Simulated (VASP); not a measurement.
# Ta2O5 (I4/mmm) in VASP: single point with r2SCAN

Aim: the single point of Ta2O5 with r2SCAN.

Program: VASP 6.6.1. These are calculated values, not measurements. Logs are shortened: lines on timing, memory, paths and dates and some standing lists are left out, and cuts for length are marked.

## (1) The cell of the first run

The structure is tetragonal, space group I4/mmm (No. 139). The conventional cell has a = 5.772 Å, b = 5.772 Å, c = 9.551 Å, α = 90.00°, β = 90.00°, γ = 90.00°. Within 2.5 Å of Ta (site symmetry 4mm) lie 5 O at 1.88 to 2.10 Å. O (site symmetry 4/mmm) has 2 Ta at 1.88 Å within 2.5 Å. Within 2.8 Å of O (site symmetry 2/m) lie 2 Ta at 2.10 Å.

## (2) Single point, r2SCAN (strain +0.1000 x Voigt [1, 1, 0, 0, 0, 0])

File POSCAR:

```
Ta2O5
1.0
   -2.8859114822      2.8859114822      4.7757106040
    2.8859114822     -2.8859114822      4.7757106040
    2.8859114822      2.8859114822     -4.7757106040
Ta O
2 5
Direct
    0.1972472310      0.1972472310      0.0000000000
    0.8027527690      0.8027527690      0.0000000000
    0.0000000000      0.0000000000      0.0000000000
    0.5000000000      0.0000000000      0.0000000000
    0.0000000000      0.5000000000      0.0000000000
    0.0000000000      0.0000000000      0.5000000000
    0.5000000000      0.5000000000      0.5000000000
```

File INCAR.step1:

```
SYSTEM = Ta2O5
ALGO = Normal ; EDIFF = 1E-4
ENCUT = 520 ; GGA = PE
ISMEAR = 0 ; LASPH = .True.
LCHARG = .False. ; LREAL = .False.
LWAVE = .True. ; NBANDS = 35
NELM = 80 ; PREC = Accurate
SIGMA = 0.05
```

File INCAR.step2:

```
SYSTEM = Ta2O5
ALGO = Normal ; EDIFF = 1E-7
ENCUT = 520 ; ISIF = 2
ISMEAR = 0 ; ISTART = 1
LASPH = .True. ; LCHARG = .False.
LMIXTAU = .True. ; LREAL = .False.
LWAVE = .False. ; METAGGA = R2SCAN
NBANDS = 35 ; NELM = 80
PREC = Accurate ; SIGMA = 0.05
```

File KPOINTS:

```
k-points
0
Gamma
  8 8 8
  0 0 0
```

Potentials or basis: VASP PAW PBE potentials, release 64 (Ta_pv, O).

Started as:

```sh
> cat potpaw_PBE.64/Ta_pv/POTCAR potpaw_PBE.64/O/POTCAR > POTCAR
> cp INCAR.step1 INCAR
> mpirun -np 1 vasp_std > vasp.out
> cp INCAR.step2 INCAR
> mpirun -np 1 vasp_std > vasp.out
```

OUTCAR:

```text
SYSTEM = Ta2O5
   EDIFF = 1E-7
   ENCUT = 520
   ISIF = 2
   ISMEAR = 0
   ISTART = 1
   LASPH = .True.
   LREAL = .False.
   METAGGA = R2SCAN
   NELM = 80
   PREC = Accurate

 ion  position               nearest neighbor table
   1  0.197  0.197  0.000-   3 1.88   4 2.10   5 2.10   7 2.10   6 2.10
   2  0.803  0.803  0.000-   3 1.88   4 2.10   5 2.10   6 2.10   7 2.10
   3  0.000  0.000  0.000-   1 1.88   2 1.88
   4  0.500  0.000  0.000-   1 2.10   2 2.10
   5  0.000  0.500  0.000-   1 2.10   2 2.10
   6  0.000  0.000  0.500-   1 2.10   2 2.10
   7  0.500  0.500  0.500-   2 2.10   1 2.10

  LATTYP: Found a body centered tetragonal cell.
 ALAT       =     5.7718229644
 C/A-ratio  =     1.6548361353

  Lattice vectors:

 A1 = (  -2.8859114822,   2.8859114822,   4.7757106040)
 A2 = (   2.8859114822,  -2.8859114822,   4.7757106040)
 A3 = (   2.8859114822,   2.8859114822,  -4.7757106040)

Analysis of symmetry for initial positions (statically):
=====================================================================
 Subroutine PRICEL returns:
 Original cell was already a primitive cell.

 Routine SETGRP: Setting up the symmetry group for a
 body centered tetragonal supercell.

 Subroutine GETGRP returns: Found 16 space group operations
 (whereof 16 operations were pure point group operations)
 out of a pool of 16 trial point group operations.

The static configuration has the point symmetry D_4h.

Analysis of symmetry for dynamics (positions and initial velocities):
=====================================================================
 Subroutine PRICEL returns:
 Original cell was already a primitive cell.

 Routine SETGRP: Setting up the symmetry group for a
 body centered tetragonal supercell.

 Subroutine GETGRP returns: Found 16 space group operations
 (whereof 16 operations were pure point group operations)
 out of a pool of 16 trial point group operations.

The dynamic configuration has the point symmetry D_4h.

 Subroutine INISYM returns: Found 16 space group operations
 (whereof 16 operations are pure point group operations),
 and found     1 'primitive' translations

----------------------------------------------------------------------------------------

                                     Primitive cell

  volume of cell :     159.0977

  direct lattice vectors                    reciprocal lattice vectors
    -2.885911482  2.885911482  4.775710604     0.000000000  0.173255487  0.104696461
     2.885911482 -2.885911482  4.775710604     0.173255487  0.000000000  0.104696461
     2.885911482  2.885911482 -4.775710604     0.173255487  0.173255487  0.000000000

  length of vectors
     6.282068285  6.282068285  6.282068285     0.202432243  0.202432243  0.245020260

  position of ions in fractional coordinates (direct lattice)
     0.197247231  0.197247231  0.000000000
     0.802752769  0.802752769  0.000000000
     0.000000000  0.000000000  0.000000000
     0.500000000  0.000000000  0.000000000
     0.000000000  0.500000000  0.000000000
     1.000000000  1.000000000  0.500000000
     0.500000000  0.500000000  0.500000000

  ion indices of the primitive-cell ions
   primitive index   ion index
                 1           1
                 2           2
                 3           3
                 4           4
                 5           5
                 6           6
                 7           7

----------------------------------------------------------------------------------------

 KPOINTS: k-points

Automatic generation of k-mesh.
 Grid dimensions read from file:
 generate k-points for:    8    8    8

 Generating k-lattice:

  Cartesian coordinates                     Fractional coordinates (reciprocal lattice)
     0.000000000  0.021656936  0.013087058     0.125000000  0.000000000 -0.000000000
     0.021656936  0.000000000  0.013087058     0.000000000  0.125000000 -0.000000000
     0.021656936  0.021656936  0.000000000     0.000000000  0.000000000  0.125000000

  Length of vectors
     0.025304030  0.025304030  0.030627532

  Shift w.r.t. Gamma in fractional coordinates (k-lattice)
     0.000000000  0.000000000  0.000000000

 Subroutine IBZKPT returns following result:
 ===========================================

 Found     59 irreducible k-points:

 Following reciprocal coordinates:
            Coordinates               Weight
  0.000000  0.000000  0.000000      1.000000
  0.125000  0.000000 -0.000000      8.000000
  0.250000  0.000000 -0.000000      8.000000
  0.375000  0.000000 -0.000000      8.000000
  0.500000  0.000000 -0.000000      4.000000
  0.125000  0.125000 -0.000000      8.000000
[... 16 lines left out ...]
  0.250000  0.125000  0.125000     16.000000
  0.375000  0.125000  0.125000      8.000000
 [... further k-points ...]
   k-points           NKPTS =     59   k-points in BZ     NKDIM =     59   number of bands    NBANDS=     35
   number of dos      NEDOS =    301   number of ions     NIONS =      7
   total plane-waves  NPLWV = 110592
   dimension x,y,z NGX =    48 NGY =   48 NGZ =   48
   dimension x,y,z NGXF=    96 NGYF=   96 NGZF=   96
   ions per type =               2   5
   NGX,Y,Z   is equivalent  to a cutoff of  12.70, 12.70, 12.70 a.u.
   NGXF,Y,Z  is equivalent  to a cutoff of  25.41, 25.41, 25.41 a.u.
 SYSTEM =  Ta2O5
   PREC   = accura    normal or accurate (medium, high low for compatibility)
   ISTART =      1    job   : 0-new  1-cont  2-samecut
   ICHARG =      0    charge: 1-file 2-atom 10-const
   ISPIN  =      1    spin polarized calculation?
   LNONCOLLINEAR =      F non collinear calculations
   LSORBIT =      F    spin-orbit coupling
   LASPH  =      T    aspherical Exc in radial PAW
   ENCUT  =  520.0 eV  38.22 Ry    6.18 a.u.  11.68 11.68 11.68*2*pi/ulx,y,z
   NELM   =     80;   NELMIN=  2; NELMDL=  0     # of ELM steps
   EDIFF  = 0.1E-06   stopping-criterion for ELM
   LREAL  =      F    real-space projection
   EDIFFG = 0.1E-05   stopping-criterion for IOM
   NSW    =      0    number of steps for IOM
   IBRION =     -1    ionic relax: 0-MD 1-quasi-New 2-CG
   NFREE  =      0    steps in history (QN), initial steepest desc. (CG)
   ISIF   =      2    stress and relaxation
   ISYM   =      2    0-nonsym 1-usesym 2-fastsym
   POTIM  = 0.5000    time-step for ionic-motion
   TEBEG  =    0.0;   TEEND  =   0.0 temperature during run
   PSTRESS=    0.0 pullay stress
   NELECT =      52.0000    total number of electrons
   NUPDOWN=      -1.0000    fix difference up-down
   EMIN   =  10.00;   EMAX   =-10.00  energy-range for DOS
   EFERMI =   0.00;   METHOD = LEGACY
   ISMEAR =     0;   SIGMA  =   0.05  broadening in eV -4-tet -1-fermi 0-gaus
   EFERMI_NEDOS =   21; number of points for ismear=-14 and -15
   IALGO  =     38    algorithm
   IMIX   =      4    mixing-type and parameters
     AMIX     =   0.40;   BMIX     =  1.00
     AMIX_MAG =   1.60;   BMIX_MAG =  1.00
  volume/ion in A,a.u.               =      22.73       153.38
  Fermi-wavevector in a.u.,A,eV,Ry     =   1.127685  2.131016 17.302179  1.271674
  Thomas-Fermi vector in A             =   2.264372
   LORBIT       =      0    0 simple, 1 ext, 2 COOP (PROOUT), +10 PAW based schemes
   METAGGA = R2SCAN    functional components
   LHFCALC =     F    Hartree Fock is set to
   AEXX    =    0.0000 exact exchange contribution
   IVDW    =     0    specifies the selected vdW correction
   LEPSILON=     F    determine dielectric tensor
   LRPA    =     F    only Hartree local field effects (RPA)
 non-spin polarized calculation
 Gauss-broadening in eV      SIGMA  =   0.05
  energy-cutoff  :      520.00
  volume of cell :      159.10
 maximum number of plane-waves:      4305
   NGX = 23   NGY = 23   NGZ = 23

 number of electron      51.9999998 magnetization

 Free energy of the ion-electron system (eV)
  ---------------------------------------------------
  ext. energy  EPLUGINS =         0.00000000
  ---------------------------------------------------
  free energy    TOTEN  =      -144.36933720 eV

  energy without entropy =     -144.36933720  energy(sigma->0) =     -144.36933720

 E-fermi :  -1.1753     XC(G=0):  -7.8629

 val. band max:       -1.4683147486   @ k =   0.0000   0.0000   0.0000
 cond. band min:       0.0835971148   @ k =   0.0000   0.0000   0.0000
 fundamental gap:      1.5519118634
 Fermi energy:        -1.1753050041

 k-point     1 :       0.0000    0.0000    0.0000
  band No.  band energies     occupation
      1     -38.9480      2.00000
      2     -38.8401      2.00000
      3     -38.4457      2.00000
      4     -38.4457      2.00000
      5     -38.4122      2.00000
      6     -38.4122      2.00000
[... 27 lines left out ...]
     34       3.8027      0.00000
     35       3.8027      0.00000

 k-point     2 :       0.1250    0.0000   -0.0000
  band No.  band energies     occupation
      1     -38.9479      2.00000
      2     -38.8403      2.00000
      3     -38.4445      2.00000
      4     -38.4445      2.00000
      5     -38.4135      2.00000
      6     -38.4135      2.00000
[... 27 lines left out ...]
     34       3.6825      0.00000
     35       3.7546      0.00000

 k-point     3 :       0.2500    0.0000   -0.0000
  band No.  band energies     occupation
      1     -38.9476      2.00000
      2     -38.8407      2.00000
      3     -38.4409      2.00000
      4     -38.4409      2.00000
      5     -38.4171      2.00000
      6     -38.4171      2.00000
[... 27 lines left out ...]
     34       3.4288      0.00000
     35       3.8314      0.00000
[... 723 lines left out ...]
 k-point    23 :       0.2500    0.1250    0.1250
  band No.  band energies     occupation
      1     -38.9471      2.00000
      2     -38.8411      2.00000
      3     -38.4465      2.00000
      4     -38.4380      2.00000
      5     -38.4201      2.00000
      6     -38.4115      2.00000
[... 27 lines left out ...]
     34       3.6671      0.00000
     35       3.7619      0.00000

 k-point    24 :       0.3750    0.1250    0.1250
  band No.  band energies     occupation
      1     -38.9470      2.00000
      2     -38.8412      2.00000
      3     -38.4433      2.00000
      4     -38.4433      2.00000
      5     -38.4147      2.00000
      6     -38.4147      2.00000
[... 27 lines left out ...]
     34       3.5255      0.00000
     35       4.2833      0.00000

 [... further k-points ...]

------------------------ aborting loop because EDIFF is reached ----------------------------------------

  FORCE on cell =-STRESS in cart. coord.  units (eV):
  Direction    XX          YY          ZZ          XY          YZ          ZX
  --------------------------------------------------------------------------------------
  -------------------------------------------------------------------------------------
  Total      -29.6752799    -29.6752799     -5.7006882      0.0000000     -0.0000000      0.0000000
  in kB     -298.8418394   -298.8418394    -57.4081914      0.0000000     -0.0000000      0.0000000
  external PRESSURE =    -218.3639567 kB  Pullay stress =       0.0000000 kB

 VOLUME and BASIS-vectors are now :
 -----------------------------------------------------------------------------
  energy-cutoff  :      520.00
  volume of cell :      159.10
      direct lattice vectors                 reciprocal lattice vectors
    -2.885911482  2.885911482  4.775710604     0.000000000  0.173255487  0.104696461
     2.885911482 -2.885911482  4.775710604     0.173255487  0.000000000  0.104696461
     2.885911482  2.885911482 -4.775710604     0.173255487  0.173255487  0.000000000

 POSITION                                       TOTAL-FORCE (eV/Angst)
 -----------------------------------------------------------------------------------
      0.00000      0.00000      1.88399        -0.000000     -0.000000      3.061767
      0.00000      0.00000      7.66743         0.000000      0.000000     -3.061767
      0.00000      0.00000      0.00000         0.000000      0.000000      0.000000
     -1.44296      1.44296      2.38786         0.000000      0.000000      0.000000
      1.44296     -1.44296      2.38786         0.000000      0.000000      0.000000
      1.44296      1.44296     -2.38786         0.000000      0.000000      0.000000
      1.44296      1.44296      2.38786         0.000000      0.000000      0.000000
 -----------------------------------------------------------------------------------
    total drift:                                0.000000      0.000000     -0.000000

  FREE ENERGIE OF THE ION-ELECTRON SYSTEM (eV)
  ---------------------------------------------------
  free  energy   TOTEN  =      -144.3693372001 eV

  energy  without entropy=     -144.3693372001  energy(sigma->0) =     -144.36933720
```

Wall time 20 min (1 thread of AMD EPYC 9R45 (Zen 5), shared host); peak memory 0.49 GiB.

What came out:

```
Free energy            : -144.3693 eV
Pressure               : -21.8 GPa
Largest force          : 3.062 eV/Å
Band gap on the k mesh : 1.55 eV, direct
```

Forces on the atoms (eV/Å):
```
Ta   0.000  0.000  3.062
Ta   0.000  0.000 -3.062
O    0.000  0.000  0.000
O    0.000  0.000  0.000
O    0.000  0.000  0.000
O    0.000  0.000  0.000
O    0.000  0.000  0.000
```

Stress tensor (GPa, compression positive):
```
-29.88   0.00   0.00
  0.00 -29.88   0.00
  0.00   0.00  -5.74
```

Caveat: the cell differs from its parent crystal (strain +0.1000 x Voigt [1, 1, 0, 0, 0, 0]); the PAW data sets were made with another functional, which shifts forces and pressure a little; spin-orbit coupling is left out, which moves the levels of the heavy elements. A k mesh can miss the band edges.
